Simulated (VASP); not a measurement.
# CaZn2Sb2 (P-3m1) in VASP: notebook, part 2 of 2

VASP 6.6.1.

### Step 4. Single point, r2SCAN

This run uses another cell than the first one, of 25.75 Å³/atom.

POSCAR reads:

```
CaZn2Sb2
1.0
    4.4557542612      0.0000000000      0.0000000000
   -2.2278771306      3.8587965656      0.0000000000
    0.0000000000      0.0000000000      7.4887975244
Ca Zn Sb
1 2 2
Direct
    0.0000000000      0.0000000000      0.0000000000
    0.3333333333      0.6666666667      0.6307000000
    0.6666666667      0.3333333333      0.3693000000
    0.3333333333      0.6666666667      0.2571000000
    0.6666666667      0.3333333333      0.7429000000
```

INCAR.step1 reads:

```
SYSTEM = CaZn2Sb2
  PREC = Accurate
  ENCUT = 520
  ISMEAR = 0
  SIGMA = 0.01
  LREAL = .FALSE.
  LASPH = .TRUE.
  NELM = 80
  NBANDS = 30
  GGA = PE
  ALGO = Normal
  EDIFF = 1E-4
  LWAVE = .TRUE.
  LCHARG = .FALSE.
```

INCAR.step2 reads:

```
SYSTEM = CaZn2Sb2
  PREC = Accurate
  ENCUT = 520
  EDIFF = 1E-6
  ISMEAR = 0
  SIGMA = 0.01
  LREAL = .FALSE.
  LASPH = .TRUE.
  NELM = 80
  ALGO = Normal
  ISIF = 2
  LWAVE = .FALSE.
  LCHARG = .FALSE.
  METAGGA = R2SCAN
  LMIXTAU = .TRUE.
  NBANDS = 30
  ISTART = 1
```

KPOINTS reads:

```
Automatic mesh
0
G
  5 5 3
  0 0 0
```

Potentials or basis: VASP PAW PBE potentials, release 64 (Ca_sv, Zn, Sb).

Command:

```sh
cat potpaw_PBE.64/Ca_sv/POTCAR potpaw_PBE.64/Zn/POTCAR potpaw_PBE.64/Sb/POTCAR > POTCAR
cp INCAR.step1 INCAR
mpirun -np 1 vasp_std > vasp.out
cp INCAR.step2 INCAR
mpirun -np 1 vasp_std > vasp.out
```

OUTCAR:

```text
SYSTEM = CaZn2Sb2
   PREC = Accurate
   ENCUT = 520
   EDIFF = 1E-6
   ISMEAR = 0
   LREAL = .FALSE.
   LASPH = .TRUE.
   NELM = 80
   ISIF = 2
   METAGGA = R2SCAN
   ISTART = 1

 ion  position               nearest neighbor table
   1  0.000  0.000  0.000-   4 3.21   5 3.21   5 3.21   4 3.21   5 3.21   4 3.21
   2  0.333  0.667  0.631-   5 2.71   5 2.71   5 2.71   4 2.80
   3  0.667  0.333  0.369-   4 2.71   4 2.71   4 2.71   5 2.80
   4  0.333  0.667  0.257-   3 2.71   3 2.71   3 2.71   2 2.80   1 3.21   1 3.21   1 3.21
   5  0.667  0.333  0.743-   2 2.71   2 2.71   2 2.71   3 2.80   1 3.21   1 3.21   1 3.21

  LATTYP: Found a hexagonal cell.
 ALAT       =     4.4557542612
 C/A-ratio  =     1.6807025445

  Lattice vectors:

 A1 = (   4.4557542612,   0.0000000000,   0.0000000000)
 A2 = (  -2.2278771306,   3.8587965656,   0.0000000000)
 A3 = (   0.0000000000,   0.0000000000,   7.4887975244)

Analysis of symmetry for initial positions (statically):
=====================================================================
 Subroutine PRICEL returns:
 Original cell was already a primitive cell.

 Routine SETGRP: Setting up the symmetry group for a
 hexagonal supercell.

 Subroutine GETGRP returns: Found 12 space group operations
 (whereof 12 operations were pure point group operations)
 out of a pool of 24 trial point group operations.

The static configuration has the point symmetry D_3d.

Analysis of symmetry for dynamics (positions and initial velocities):
=====================================================================
 Subroutine PRICEL returns:
 Original cell was already a primitive cell.

 Routine SETGRP: Setting up the symmetry group for a
 hexagonal supercell.

 Subroutine GETGRP returns: Found 12 space group operations
 (whereof 12 operations were pure point group operations)
 out of a pool of 24 trial point group operations.

The dynamic configuration has the point symmetry D_3d.

 Subroutine INISYM returns: Found 12 space group operations
 (whereof 12 operations are pure point group operations),
 and found     1 'primitive' translations

----------------------------------------------------------------------------------------

                                     Primitive cell

  volume of cell :     128.7613

  direct lattice vectors                    reciprocal lattice vectors
     4.455754261  0.000000000  0.000000000     0.224428894  0.129574076  0.000000000
    -2.227877131  3.858796566  0.000000000     0.000000000  0.259148152  0.000000000
     0.000000000  0.000000000  7.488797524     0.000000000  0.000000000  0.133532786

  length of vectors
     4.455754261  4.455754419  7.488797524     0.259148161  0.259148152  0.133532786

  position of ions in fractional coordinates (direct lattice)
     0.000000000  0.000000000  0.000000000
     0.333333333  0.666666667  0.630700000
     0.666666667  0.333333333  0.369300000
     0.333333333  0.666666667  0.257100000
     0.666666667  0.333333333  0.742900000

  ion indices of the primitive-cell ions
   primitive index   ion index
                 1           1
                 2           2
                 3           3
[... 30 lines left out ...]
            Coordinates               Weight
  0.000000  0.000000  0.000000      1.000000
  0.200000 -0.000000  0.000000      6.000000
  0.400000  0.000000  0.000000      6.000000
  0.200000  0.200000  0.000000      6.000000
  0.400000  0.200000  0.000000      6.000000
  0.000000  0.000000  0.333333      2.000000
  0.200000 -0.000000  0.333333      6.000000
  0.000000  0.200000  0.333333      6.000000
  0.400000  0.000000  0.333333      6.000000
  0.000000  0.400000  0.333333      6.000000
  0.200000  0.200000  0.333333     12.000000
  0.400000  0.200000  0.333333     12.000000
   k-points           NKPTS =     12   k-points in BZ     NKDIM =     12   number of bands    NBANDS=     30
   number of dos      NEDOS =    301   number of ions     NIONS =      5
   total plane-waves  NPLWV =  72576
   dimension x,y,z NGX =    36 NGY =   36 NGZ =   56
   dimension x,y,z NGXF=    72 NGYF=   72 NGZF=  112
   ions per type =               1   2   2
   NGX,Y,Z   is equivalent  to a cutoff of  13.43, 13.43, 12.43 a.u.
   NGXF,Y,Z  is equivalent  to a cutoff of  26.86, 26.86, 24.86 a.u.
 SYSTEM =  CaZn2Sb2
   PREC   = accura    normal or accurate (medium, high low for compatibility)
   ISTART =      1    job   : 0-new  1-cont  2-samecut
   ICHARG =      0    charge: 1-file 2-atom 10-const
   ISPIN  =      1    spin polarized calculation?
   LNONCOLLINEAR =      F non collinear calculations
   LSORBIT =      F    spin-orbit coupling
   LASPH  =      T    aspherical Exc in radial PAW
   ENCUT  =  520.0 eV  38.22 Ry    6.18 a.u.   8.28  8.28 13.92*2*pi/ulx,y,z
   NELM   =     80;   NELMIN=  2; NELMDL=  0     # of ELM steps
   EDIFF  = 0.1E-05   stopping-criterion for ELM
   LREAL  =      F    real-space projection
   EDIFFG = 0.1E-04   stopping-criterion for IOM
   NSW    =      0    number of steps for IOM
   IBRION =     -1    ionic relax: 0-MD 1-quasi-New 2-CG
   NFREE  =      0    steps in history (QN), initial steepest desc. (CG)
   ISIF   =      2    stress and relaxation
   ISYM   =      2    0-nonsym 1-usesym 2-fastsym
   POTIM  = 0.5000    time-step for ionic-motion
   TEBEG  =    0.0;   TEEND  =   0.0 temperature during run
   PSTRESS=    0.0 pullay stress
   NELECT =      44.0000    total number of electrons
   NUPDOWN=      -1.0000    fix difference up-down
   EMIN   =  10.00;   EMAX   =-10.00  energy-range for DOS
   EFERMI =   0.00;   METHOD = LEGACY
   ISMEAR =     0;   SIGMA  =   0.01  broadening in eV -4-tet -1-fermi 0-gaus
   EFERMI_NEDOS =   21; number of points for ismear=-14 and -15
   IALGO  =     38    algorithm
   IMIX   =      4    mixing-type and parameters
     AMIX     =   0.40;   BMIX     =  1.00
     AMIX_MAG =   1.60;   BMIX_MAG =  1.00
  volume/ion in A,a.u.               =      25.75       173.78
  Fermi-wavevector in a.u.,A,eV,Ry     =   1.144539  2.162865 17.823222  1.309970
  Thomas-Fermi vector in A             =   2.281231
   LORBIT       =      0    0 simple, 1 ext, 2 COOP (PROOUT), +10 PAW based schemes
   METAGGA = R2SCAN    functional components
   LHFCALC =     F    Hartree Fock is set to
   AEXX    =    0.0000 exact exchange contribution
   IVDW    =     0    specifies the selected vdW correction
   LEPSILON=     F    determine dielectric tensor
   LRPA    =     F    only Hartree local field effects (RPA)
 non-spin polarized calculation
 Gauss-broadening in eV      SIGMA  =   0.01
  energy-cutoff  :      520.00
  volume of cell :      128.76
 maximum number of plane-waves:      3480
 NGX is ok and might be reduce to    36
   NGX = 17   NGY = 17   NGZ = 27

 number of electron      43.9999969 magnetization

 Free energy of the ion-electron system (eV)
  ---------------------------------------------------
  ext. energy  EPLUGINS =         0.00000000
  ---------------------------------------------------
  free energy    TOTEN  =       -78.97691154 eV

  energy without entropy =      -78.97691154  energy(sigma->0) =      -78.97691154

 E-fermi :   4.6722     XC(G=0): -10.0249

 val. band max:        4.5985998827   @ k =   0.0000   0.0000   0.0000
 cond. band min:       4.7225513978   @ k =   0.0000   0.0000   0.0000
 fundamental gap:      0.1239515151
 Fermi energy:         4.6722196862

 k-point     1 :       0.0000    0.0000    0.0000
  band No.  band energies     occupation
      1     -38.9229      2.00000
      2     -19.0873      2.00000
      3     -19.0383      2.00000
      4     -19.0383      2.00000
      5      -6.8041      2.00000
      6      -5.6455      2.00000
[... 385 lines left out ...]
     29       8.7159      0.00000
     30       9.3795      0.00000

------------------------ aborting loop because EDIFF is reached ----------------------------------------

  FORCE on cell =-STRESS in cart. coord.  units (eV):
  Direction    XX          YY          ZZ          XY          YZ          ZX
  --------------------------------------------------------------------------------------
  -------------------------------------------------------------------------------------
  Total       -0.3163315     -0.3163315     -0.4197199     -0.0000000      0.0000000      0.0000000
  in kB       -3.9361153     -3.9361157     -5.2225779     -0.0000000      0.0000000      0.0000000
  external PRESSURE =      -4.3649363 kB  Pullay stress =       0.0000000 kB

 VOLUME and BASIS-vectors are now :
 -----------------------------------------------------------------------------
  energy-cutoff  :      520.00
  volume of cell :      128.76
      direct lattice vectors                 reciprocal lattice vectors
     4.455754261  0.000000000  0.000000000     0.224428894  0.129574076  0.000000000
    -2.227877131  3.858796566  0.000000000     0.000000000  0.259148152  0.000000000
     0.000000000  0.000000000  7.488797524     0.000000000  0.000000000  0.133532786

 POSITION                                       TOTAL-FORCE (eV/Angst)
 -----------------------------------------------------------------------------------
      0.00000      0.00000      0.00000         0.000000      0.000000      0.000000
     -0.00000      2.57253      4.72318        -0.000000      0.000000     -0.011500
      2.22788      1.28627      2.76561         0.000000      0.000000      0.011500
     -0.00000      2.57253      1.92537         0.000000     -0.000000      0.087079
      2.22788      1.28627      5.56343         0.000000      0.000000     -0.087079
 -----------------------------------------------------------------------------------
    total drift:                                0.000000     -0.000000     -0.000000

  FREE ENERGIE OF THE ION-ELECTRON SYSTEM (eV)
  ---------------------------------------------------
  free  energy   TOTEN  =       -78.9769115371 eV

  energy  without entropy=      -78.9769115371  energy(sigma->0) =      -78.97691154
```

It took 2.6 min on 1 thread of Intel Xeon Platinum 8259CL at 2.50GHz (Skylake/Cascade Lake), shared host; peak memory 0.31 GiB.

What came out:

| Item | Value |
| --- | --- |
| Free energy | -78.9769 eV |
| Pressure | -0.4 GPa |
| Largest force | 0.087 eV/Å |
| Band gap on the k mesh | 0.12 eV |

Forces in eV/Å, atoms in the order of the input:
```
Ca   0.000  0.000  0.000
Zn   0.000  0.000 -0.011
Zn   0.000  0.000  0.011
Sb   0.000  0.000  0.087
Sb   0.000  0.000 -0.087
```

Levels at points of the mesh, in eV from the valence-band top:
```tsv
k point	band 20	band 21	band 22	band 23	band 24	band 25
(0.00, 0.00, 0.00)	-0.13	0.00	0.00	0.12	1.63	2.01
```

Caveat: the PAW data sets were made with another functional, which shifts forces and pressure a little; spin-orbit coupling is left out, which moves the levels of the heavy elements; an odd mesh through Γ misses points on the zone boundary, where band edges can lie.

### Step 5. Single point, r2SCAN

This run uses another cell than the first one, of 26.52 Å³/atom.

Edit POSCAR of step 4 so:

```diff
@@ -2,5 +2,5 @@
 1.0
-    4.4557542612      0.0000000000      0.0000000000
-   -2.2278771306      3.8587965656      0.0000000000
-    0.0000000000      0.0000000000      7.4887975244
+    4.4994409124      0.0000000000      0.0000000000
+   -2.2497204562      3.8966303171      0.0000000000
+    0.0000000000      0.0000000000      7.5622217901
 Ca Zn Sb
```

INCAR.step1 reads:

```
PREC     = Accurate       # precision mode
ENCUT    = 520            # plane-wave cutoff, eV
ISMEAR   = 0              # smearing method
SIGMA    = 0.01           # smearing width, eV
LREAL    = F              # projectors in reciprocal space
LASPH    = T              # aspherical terms in the spheres
NELM     = 100            # most SCF steps
NBANDS   = 30             # bands
GGA      = PE             # functional
ALGO     = Normal         # electronic algorithm
EDIFF    = 1E-4           # SCF threshold, eV
LWAVE    = T              # write WAVECAR
LCHARG   = F              # write CHGCAR
```

INCAR.step2 reads:

```
PREC     = Accurate       # precision mode
ENCUT    = 520            # plane-wave cutoff, eV
EDIFF    = 1E-6           # SCF threshold, eV
ISMEAR   = 0              # smearing method
SIGMA    = 0.01           # smearing width, eV
LREAL    = F              # projectors in reciprocal space
LASPH    = T              # aspherical terms in the spheres
NELM     = 100            # most SCF steps
ALGO     = Normal         # electronic algorithm
ISIF     = 2              # what is computed and relaxed
LWAVE    = F              # write WAVECAR
LCHARG   = F              # write CHGCAR
METAGGA  = R2SCAN         # meta-GGA
LMIXTAU  = T            
NBANDS   = 30             # bands
ISTART   = 1
```

KPOINTS reads:

```
regular mesh
0
Gamma
  5 5 3
```

Command:

```sh
cat potpaw_PBE.64/Ca_sv/POTCAR potpaw_PBE.64/Zn/POTCAR potpaw_PBE.64/Sb/POTCAR > POTCAR
cp INCAR.step1 INCAR
mpirun -np 1 vasp_std > vasp.out
cp INCAR.step2 INCAR
mpirun -np 1 vasp_std > vasp.out
```

It took 2.6 min on 1 thread of Intel Xeon Platinum 8259CL at 2.50GHz (Skylake/Cascade Lake), shared host; peak memory 0.31 GiB.

The run converged. Its results:

```yaml
Free_energy: -78.9488 eV
Pressure: -1.8 GPa
Largest_force: 0.162 eV/Å
Band_gap_on_the_k_mesh: 0.08 eV
```

Forces in eV/Å, atoms in the order of the input:
```
Ca   0.000  0.000  0.000
Zn   0.000  0.000  0.018
Zn   0.000  0.000 -0.018
Sb   0.000  0.000  0.162
Sb   0.000  0.000 -0.162
```

Levels at points of the mesh, in eV from the valence-band top:
| k point | band 19 | band 20 | band 21 | band 22 | band 23 | band 24 | band 25 | band 26 |
| --- | --- | --- | --- | --- | --- | --- | --- | --- |
| (0.00, 0.00, 0.00) | -1.37 | -0.14 | 0.00 | 0.00 | 0.08 | 1.54 | 1.99 | 2.31 |

Caveat: the PAW data sets were made with another functional, which shifts forces and pressure a little; spin-orbit coupling is left out, which moves the levels of the heavy elements; an odd mesh through Γ misses points on the zone boundary, where band edges can lie.

### Step 6. Single point, r2SCAN

This run uses another cell than the first one, of 27.28 Å³/atom.

Edit POSCAR of step 5 so:

```diff
@@ -2,5 +2,5 @@
 1.0
-    4.4994409124      0.0000000000      0.0000000000
-   -2.2497204562      3.8966303171      0.0000000000
-    0.0000000000      0.0000000000      7.5622217901
+    4.5422953098      0.0000000000      0.0000000000
+   -2.2711476549      3.9337433157      0.0000000000
+    0.0000000000      0.0000000000      7.6342472849
 Ca Zn Sb
```

INCAR.step1 is that of step 5.

Edit INCAR.step2 of step 5 so:

```diff
@@ -11,5 +11,7 @@
 LWAVE    = F              # write WAVECAR
-LCHARG   = F              # write CHGCAR
+LCHARG   = T              # write CHGCAR
 METAGGA  = R2SCAN         # meta-GGA
 LMIXTAU  = T            
+LELF     = T              # ELF
+LVHAR    = T            
 NBANDS   = 30             # bands
```

KPOINTS is that of step 5.

Potentials or basis: VASP PAW PBE potentials, release 64 (Ca_sv, Zn, Sb).

Command:

```sh
cat potpaw_PBE.64/Ca_sv/POTCAR potpaw_PBE.64/Zn/POTCAR potpaw_PBE.64/Sb/POTCAR > POTCAR
cp INCAR.step1 INCAR
mpirun -np 1 vasp_std > vasp.out
cp INCAR.step2 INCAR
mpirun -np 1 vasp_std > vasp.out
```

Run time: 2.9 min. Hardware: 1 thread of Intel Xeon Platinum 8259CL at 2.50GHz (Skylake/Cascade Lake), shared host; peak memory 0.31 GiB.

Results (log left out):

| Property | Result |
| --- | --- |
| Free energy | -78.8908 eV |
| Pressure | -3.0 GPa |
| Largest force | 0.227 eV/Å |
| Band gap on the k mesh | 0.04 eV |

Forces on the atoms (eV/Å):
```
Ca   0.000  0.000  0.000
Zn   0.000  0.000  0.029
Zn   0.000  0.000 -0.029
Sb   0.000  0.000  0.227
Sb   0.000  0.000 -0.227
```

Levels at points of the mesh, in eV from the valence-band top:
```
           k point  band 18  band 19  band 20  band 21  band 22  band 23  band 24  band 25  band 26  band 27
(0.00, 0.00, 0.00)    -1.31    -1.31    -0.15     0.00     0.00     0.04     1.43     2.00     2.34     2.34
```

Caveat: the cell stands under tension; the PAW data sets were made with another functional, which shifts forces and pressure a little; spin-orbit coupling is left out, which moves the levels of the heavy elements; an odd mesh through Γ misses points on the zone boundary, where band edges can lie.

### Step 7. The runs side by side

```csv
cell,gap on the mesh (eV),pressure (GPa),largest force (eV/Å)
"a = 4.366, b = 4.366, c = 7.337 Å, angles 90.0, 90.0, 120.0°, 5 atoms",0.23,3.2,0.10
"a = 4.411, b = 4.411, c = 7.414 Å, angles 90.0, 90.0, 120.0°, 5 atoms",0.18,1.2,0.02
"a = 4.456, b = 4.456, c = 7.489 Å, angles 90.0, 90.0, 120.0°, 5 atoms",0.12,-0.4,0.09
"a = 4.499, b = 4.499, c = 7.562 Å, angles 90.0, 90.0, 120.0°, 5 atoms",0.08,-1.8,0.16
"a = 4.542, b = 4.542, c = 7.634 Å, angles 90.0, 90.0, 120.0°, 5 atoms",0.04,-3.0,0.23
```

Alike in all rows: task single point; level r2SCAN; potentials or basis VASP PAW PBE potentials, release 64 (Ca_sv, Zn, Sb); no spin polarisation; k mesh 5 × 5 × 3; cutoff (eV) 520; smearing gaussian 0.01 eV.

Caveats: the PAW data sets were made with another functional, which shifts forces and pressure a little; spin-orbit coupling is left out, which moves the levels of the heavy elements; an odd mesh through Γ misses points on the zone boundary, where band edges can lie; the cell stands under pressure (at least some runs); the cell stands under tension (at least some runs).

Absolute energies hang on the potentials; compare differences alone.
